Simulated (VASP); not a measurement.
# ScPd (P4mm) in VASP: further runs

ScPd is run at these levels: r2SCAN; tasks: single point.

Program: VASP 6.6.1. These are calculated values, not measurements. Logs are shortened: lines on timing, memory, paths and dates and some standing lists are left out, and cuts for length are marked.

## 1. The cell of the first run

The structure is tetragonal, space group P4mm (No. 99). The conventional cell has a = 3.283 Å, b = 3.283 Å, c = 3.283 Å, α = 90.00°, β = 90.00°, γ = 90.00°. Within 3.7 Å of Sc (site symmetry 4mm) lie 8 Pd at 2.79 to 2.90 Å and 6 Sc at 3.28 Å. Pd (site symmetry 4mm) has 8 Sc at 2.79 to 2.90 Å and 6 Pd at 3.28 Å within 3.7 Å.

## 2. Single point, r2SCAN (all Pd atoms moved -0.100 Å, as atom 2 along Cartesian [0 1 0])

POSCAR reads:

```
ScPd
1.0
    3.2830000000      0.0000000000      0.0000000000
    0.0000000000      3.2830000000      0.0000000000
    0.0000000000      0.0000000000      3.2830000000
Sc Pd
1 1
Direct
    0.5000000000      0.5000000000      0.5000000000
    0.0000000000     -0.0304599452      0.0000000000
```

INCAR.step1 reads:

```
SYSTEM = ScPd
  ALGO = Normal
  EDIFF = 1E-4
  ENCUT = 520
  GGA = PE
  ISMEAR = 0
  LASPH = .True.
  LCHARG = .False.
  LREAL = .False.
  LWAVE = .True.
  NBANDS = 18
  NELM = 100
  PREC = Accurate
  SIGMA = 0.15
```

INCAR.step2 reads:

```
SYSTEM = ScPd
  ALGO = Normal
  EDIFF = 1E-7
  ENCUT = 520
  ISIF = 2
  ISMEAR = 0
  ISTART = 1
  LASPH = .True.
  LCHARG = .True.
  LELF = .True.
  LMIXTAU = .True.
  LREAL = .False.
  LVHAR = .True.
  LWAVE = .False.
  METAGGA = R2SCAN
  NBANDS = 18
  NELM = 100
  PREC = Accurate
  SIGMA = 0.15
```

KPOINTS reads:

```
k-points
0
Gamma
  14 14 14
  0 0 0
```

Potentials or basis: VASP PAW PBE potentials, release 64 (Sc_sv, Pd).

The run is started by

```console
> cat potpaw_PBE.64/Sc_sv/POTCAR potpaw_PBE.64/Pd/POTCAR > POTCAR
> cp INCAR.step1 INCAR
> mpirun -np 1 vasp_std > vasp.out
> cp INCAR.step2 INCAR
> mpirun -np 1 vasp_std > vasp.out
```

OUTCAR:

```text
SYSTEM = ScPd
   EDIFF = 1E-7
   ENCUT = 520
   ISIF = 2
   ISMEAR = 0
   ISTART = 1
   LASPH = .True.
   LREAL = .False.
   METAGGA = R2SCAN
   NELM = 100
   PREC = Accurate

 ion  position               nearest neighbor table
   1  0.500  0.500  0.500-   2 2.79   2 2.79   2 2.79   2 2.79   2 2.90   2 2.90   2 2.90   2 2.90

   2  0.000  0.970  0.000-   1 2.79   1 2.79   1 2.79   1 2.79   1 2.90   1 2.90   1 2.90   1 2.90

  LATTYP: Found a simple cubic cell.
 ALAT       =     3.2830000000

  Lattice vectors:

 A1 = (   3.2830000000,   0.0000000000,   0.0000000000)
 A2 = (   0.0000000000,   3.2830000000,   0.0000000000)
 A3 = (   0.0000000000,   0.0000000000,   3.2830000000)

Analysis of symmetry for initial positions (statically):
=====================================================================
 Subroutine PRICEL returns:
 Original cell was already a primitive cell.

 Routine SETGRP: Setting up the symmetry group for a
 simple cubic supercell.

 Subroutine GETGRP returns: Found  8 space group operations
 (whereof  8 operations were pure point group operations)
 out of a pool of 48 trial point group operations.

The static configuration has the point symmetry C_4v.

Analysis of symmetry for dynamics (positions and initial velocities):
=====================================================================
 Subroutine PRICEL returns:
 Original cell was already a primitive cell.

 Routine SETGRP: Setting up the symmetry group for a
 simple cubic supercell.

 Subroutine GETGRP returns: Found  8 space group operations
 (whereof  8 operations were pure point group operations)
 out of a pool of 48 trial point group operations.

The dynamic configuration has the point symmetry C_4v.

 Subroutine INISYM returns: Found  8 space group operations
 (whereof  8 operations are pure point group operations),
 and found     1 'primitive' translations

----------------------------------------------------------------------------------------

                                     Primitive cell

  volume of cell :      35.3845

  direct lattice vectors                    reciprocal lattice vectors
     3.283000000  0.000000000  0.000000000     0.304599452  0.000000000  0.000000000
     0.000000000  3.283000000  0.000000000     0.000000000  0.304599452  0.000000000
     0.000000000  0.000000000  3.283000000     0.000000000  0.000000000  0.304599452

  length of vectors
     3.283000000  3.283000000  3.283000000     0.304599452  0.304599452  0.304599452

  position of ions in fractional coordinates (direct lattice)
     0.500000000  0.500000000  0.500000000
     0.000000000  0.969540055  0.000000000

  ion indices of the primitive-cell ions
   primitive index   ion index
                 1           1
                 2           2

----------------------------------------------------------------------------------------

 KPOINTS: k-points

Automatic generation of k-mesh.
 Grid dimensions read from file:
 generate k-points for:   14   14   14

 Generating k-lattice:

  Cartesian coordinates                     Fractional coordinates (reciprocal lattice)
     0.021757104  0.000000000  0.000000000     0.071428571  0.000000000  0.000000000
     0.000000000  0.021757104  0.000000000     0.000000000  0.071428571  0.000000000
     0.000000000  0.000000000  0.021757104     0.000000000  0.000000000  0.071428571

  Length of vectors
     0.021757104  0.021757104  0.021757104

  Shift w.r.t. Gamma in fractional coordinates (k-lattice)
     0.000000000  0.000000000  0.000000000

 Subroutine IBZKPT returns following result:
 ===========================================

 Found    288 irreducible k-points:

 Following reciprocal coordinates:
            Coordinates               Weight
  0.000000  0.000000  0.000000      1.000000
  0.071429  0.000000  0.000000      4.000000
  0.000000  0.071429  0.000000      2.000000
  0.142857  0.000000  0.000000      4.000000
  0.000000  0.142857  0.000000      2.000000
  0.214286  0.000000  0.000000      4.000000
[... 16 lines left out ...]
  0.071429  0.000000  0.214286      8.000000
  0.285714  0.071429  0.000000      8.000000
 [... further k-points ...]
   k-points           NKPTS =    288   k-points in BZ     NKDIM =    288   number of bands    NBANDS=     18
   number of dos      NEDOS =    301   number of ions     NIONS =      2
   total plane-waves  NPLWV =  13824
   dimension x,y,z NGX =    24 NGY =   24 NGZ =   24
   dimension x,y,z NGXF=    48 NGYF=   48 NGZF=   48
   ions per type =               1   1
   NGX,Y,Z   is equivalent  to a cutoff of  12.15, 12.15, 12.15 a.u.
   NGXF,Y,Z  is equivalent  to a cutoff of  24.31, 24.31, 24.31 a.u.
 SYSTEM =  ScPd
   PREC   = accura    normal or accurate (medium, high low for compatibility)
   ISTART =      1    job   : 0-new  1-cont  2-samecut
   ICHARG =      0    charge: 1-file 2-atom 10-const
   ISPIN  =      1    spin polarized calculation?
   LNONCOLLINEAR =      F non collinear calculations
   LSORBIT =      F    spin-orbit coupling
   LASPH  =      T    aspherical Exc in radial PAW
   ENCUT  =  520.0 eV  38.22 Ry    6.18 a.u.   6.10  6.10  6.10*2*pi/ulx,y,z
   NELM   =    100;   NELMIN=  2; NELMDL=  0     # of ELM steps
   EDIFF  = 0.1E-06   stopping-criterion for ELM
   LREAL  =      F    real-space projection
   EDIFFG = 0.1E-05   stopping-criterion for IOM
   NSW    =      0    number of steps for IOM
   IBRION =     -1    ionic relax: 0-MD 1-quasi-New 2-CG
   NFREE  =      0    steps in history (QN), initial steepest desc. (CG)
   ISIF   =      2    stress and relaxation
   ISYM   =      2    0-nonsym 1-usesym 2-fastsym
   POTIM  = 0.5000    time-step for ionic-motion
   TEBEG  =    0.0;   TEEND  =   0.0 temperature during run
   PSTRESS=    0.0 pullay stress
   NELECT =      21.0000    total number of electrons
   NUPDOWN=      -1.0000    fix difference up-down
   EMIN   =  10.00;   EMAX   =-10.00  energy-range for DOS
   EFERMI =   0.00;   METHOD = LEGACY
   ISMEAR =     0;   SIGMA  =   0.15  broadening in eV -4-tet -1-fermi 0-gaus
   EFERMI_NEDOS =   21; number of points for ismear=-14 and -15
   IALGO  =     38    algorithm
   IMIX   =      4    mixing-type and parameters
     AMIX     =   0.40;   BMIX     =  1.00
     AMIX_MAG =   1.60;   BMIX_MAG =  1.00
  volume/ion in A,a.u.               =      17.69       119.39
  Fermi-wavevector in a.u.,A,eV,Ry     =   1.375763  2.599816 25.752082  1.892725
  Thomas-Fermi vector in A             =   2.501069
   LORBIT       =      0    0 simple, 1 ext, 2 COOP (PROOUT), +10 PAW based schemes
   METAGGA = R2SCAN    functional components
   LHFCALC =     F    Hartree Fock is set to
   AEXX    =    0.0000 exact exchange contribution
   IVDW    =     0    specifies the selected vdW correction
   LEPSILON=     F    determine dielectric tensor
   LRPA    =     F    only Hartree local field effects (RPA)
 non-spin polarized calculation
 Gauss-broadening in eV      SIGMA  =   0.15
  energy-cutoff  :      520.00
  volume of cell :       35.38
 maximum number of plane-waves:       972
   NGX = 13   NGY = 13   NGZ = 13

 number of electron      20.9999997 magnetization

 Free energy of the ion-electron system (eV)
  ---------------------------------------------------
  ext. energy  EPLUGINS =         0.00000000
  ---------------------------------------------------
  free energy    TOTEN  =       -36.15834344 eV

  energy without entropy =      -36.14843442  energy(sigma->0) =      -36.15338893

 E-fermi :   7.4885     XC(G=0): -12.6194

 val. band max:        7.4370131968   @ k =   0.3571   0.4286   0.3571
 cond. band min:       7.5143232059   @ k =   0.5000   0.5000   0.1429
 fundamental gap:      0.0773100091
 Fermi energy:         7.4885211788

 k-point     1 :       0.0000    0.0000    0.0000
  band No.  band energies     occupation
      1     -44.5640      2.00000
      2     -22.1220      2.00000
      3     -22.1195      2.00000
      4     -22.1195      2.00000
      5       0.3175      2.00000
      6       2.4846      2.00000
[... 10 lines left out ...]
     17      15.4320      0.00000
     18      15.5182      0.00000

 k-point     2 :       0.0714    0.0000    0.0000
  band No.  band energies     occupation
      1     -44.5630      2.00000
      2     -22.1307      2.00000
      3     -22.1213      2.00000
      4     -22.1189      2.00000
      5       0.4098      2.00000
      6       2.5263      2.00000
[... 10 lines left out ...]
     17      15.6999      0.00000
     18      15.7732      0.00000

 k-point     3 :       0.0000    0.0714    0.0000
  band No.  band energies     occupation
      1     -44.5630      2.00000
      2     -22.1332      2.00000
      3     -22.1188      2.00000
      4     -22.1188      2.00000
      5       0.4096      2.00000
      6       2.5144      2.00000
[... 10 lines left out ...]
     17      15.6979      0.00000
     18      15.6979      0.00000

 k-point     4 :       0.1429    0.0000    0.0000
  band No.  band energies     occupation
      1     -44.5602      2.00000
      2     -22.1619      2.00000
      3     -22.1194      2.00000
      4     -22.1170      2.00000
      5       0.6801      2.00000
      6       2.6174      2.00000
[... 375 lines left out ...]
      4     -22.1134      2.00000
      5       1.1836      2.00000
      6       2.7674      2.00000
[... 10 lines left out ...]
     17      16.9004      0.00000
     18      17.5240      0.00000

 k-point    23 :       0.0714    0.0000    0.2143
  band No.  band energies     occupation
      1     -44.5551      2.00000
      2     -22.2057      2.00000
      3     -22.1249      2.00000
      4     -22.1157      2.00000
      5       1.1851      2.00000
      6       2.7845      2.00000
[... 10 lines left out ...]
     17      16.9099      0.00000
     18      17.5428      0.00000

 k-point    24 :       0.2857    0.0714    0.0000
  band No.  band energies     occupation
      1     -44.5506      2.00000
      2     -22.2547      2.00000
      3     -22.1238      2.00000
      4     -22.1103      2.00000
      5       1.7039      2.00000
      6       2.9312      2.00000
[... 10 lines left out ...]
     17      17.9278      0.00000
     18      18.6509      0.00000

 [... further k-points ...]

------------------------ aborting loop because EDIFF is reached ----------------------------------------

  FORCE on cell =-STRESS in cart. coord.  units (eV):
  Direction    XX          YY          ZZ          XY          YZ          ZX
  --------------------------------------------------------------------------------------
  -------------------------------------------------------------------------------------
  Total        0.4813361      0.4509364      0.4813361     -0.0000000      0.0000000      0.0000000
  in kB       21.7944725     20.4180018     21.7944725     -0.0000000      0.0000000      0.0000000
  external PRESSURE =      21.3356489 kB  Pullay stress =       0.0000000 kB

 VOLUME and BASIS-vectors are now :
 -----------------------------------------------------------------------------
  energy-cutoff  :      520.00
  volume of cell :       35.38
      direct lattice vectors                 reciprocal lattice vectors
     3.283000000  0.000000000  0.000000000     0.304599452  0.000000000  0.000000000
     0.000000000  3.283000000  0.000000000     0.000000000  0.304599452  0.000000000
     0.000000000  0.000000000  3.283000000     0.000000000  0.000000000  0.304599452

 POSITION                                       TOTAL-FORCE (eV/Angst)
 -----------------------------------------------------------------------------------
      1.64150      1.64150      1.64150         0.000000     -0.340685     -0.000000
      0.00000      3.18300      0.00000         0.000000      0.340685      0.000000
 -----------------------------------------------------------------------------------
    total drift:                                0.000000      0.000003     -0.000000

  FREE ENERGIE OF THE ION-ELECTRON SYSTEM (eV)
  ---------------------------------------------------
  free  energy   TOTEN  =       -36.1583434424 eV

  energy  without entropy=      -36.1484344237  energy(sigma->0) =      -36.15338893
```

Wall time 7.8 min (1 thread of Intel Xeon 8259CL, shared host); peak memory 0.3 GiB.

What came out:

```
Free energy            : -36.1583 eV
Pressure               : 2.1 GPa
Largest force          : 0.341 eV/Å
Band gap on the k mesh : zero (an odd number of electrons rules out a gap without spin polarisation)
```

Forces in eV/Å, atoms in the order of the input:
```
Sc   0.000 -0.341  0.000
Pd   0.000  0.341  0.000
```

Caveat: the cell differs from its parent crystal (all Pd atoms moved -0.100 Å, as atom 2 along Cartesian [0 1 0]); the PAW data sets were made with another functional, which shifts forces and pressure a little.

## 3. Single point, r2SCAN (all Pd atoms moved +0.050 Å, as atom 2 along Cartesian [0 1 0])

POSCAR, as its differences from that of step 2:

```diff
@@ -9,2 +9,2 @@
     0.5000000000      0.5000000000      0.5000000000
-    0.0000000000     -0.0304599452      0.0000000000
+    0.0000000000      0.0152299726      0.0000000000
```

INCAR.step1 reads:

```
  PREC = Accurate
  ENCUT = 520
  ISMEAR = 0
  SIGMA = 0.15
  LREAL = False
  LASPH = True
  NELM = 60
  NBANDS = 18
  GGA = PE
  ALGO = Normal
  EDIFF = 1E-4
  LWAVE = True
  LCHARG = False
```

INCAR.step2 reads:

```
  PREC = Accurate
  ENCUT = 520
  EDIFF = 1E-7
  ISMEAR = 0
  SIGMA = 0.15
  LREAL = False
  LASPH = True
  NELM = 60
  ALGO = Normal
  ISIF = 2
  LWAVE = False
  LCHARG = True
  METAGGA = R2SCAN
  LMIXTAU = True
  LELF = True
  LVHAR = True
  NBANDS = 18
  ISTART = 1
```

KPOINTS reads:

```
Automatic mesh
0
Gamma
  14 14 14
```

Potentials or basis: VASP PAW PBE potentials, release 64 (Sc_sv, Pd).

The run is started by

```console
> cat potpaw_PBE.64/Sc_sv/POTCAR potpaw_PBE.64/Pd/POTCAR > POTCAR
> cp INCAR.step1 INCAR
> mpirun -np 1 vasp_std > vasp.out
> cp INCAR.step2 INCAR
> mpirun -np 1 vasp_std > vasp.out
```

Wall time 7.8 min (1 thread of Intel Xeon 8259CL, shared host); peak memory 0.3 GiB.

It converged, with:

```
Free energy            : -36.1711 eV
Pressure               : 1.9 GPa
Largest force          : 0.169 eV/Å
Band gap on the k mesh : zero (an odd number of electrons rules out a gap without spin polarisation)
```

Forces on the atoms (eV/Å):
```
Sc   0.000  0.169  0.000
Pd   0.000 -0.169  0.000
```

Levels at points of the mesh, in eV from the Fermi level:
```tsv
k point	band 6	band 7	band 8	band 9	band 10	band 11	band 12	band 13	band 14	band 15
(0.00, 0.00, 0.00)	-4.99	-4.98	-3.07	-3.06	-3.06	1.32	1.34	3.42	3.42	3.42
(0.50, 0.00, 0.00)	-4.26	-3.39	-3.39	-3.15	-2.79	-0.81	0.19	1.44	1.44	2.93
(0.00, 0.50, 0.00)	-4.26	-3.38	-3.38	-3.15	-2.79	-0.81	0.18	1.43	1.43	2.93
(0.50, 0.50, 0.00)	-4.94	-3.88	-3.88	-2.13	-0.59	0.53	0.54	1.84	3.24	3.24
(0.50, 0.00, 0.50)	-4.93	-3.87	-3.87	-2.13	-0.59	0.53	0.53	1.82	3.23	3.23
(0.50, 0.50, 0.50)	-4.27	-4.27	-2.09	-2.08	-1.22	-1.22	-1.22	3.89	3.89	5.97
```

Caveat: the cell differs from its parent crystal (all Pd atoms moved +0.050 Å, as atom 2 along Cartesian [0 1 0]); the PAW data sets were made with another functional, which shifts forces and pressure a little.

The gap in the log of VASP goes by the Fermi energy; the results here count the filled bands.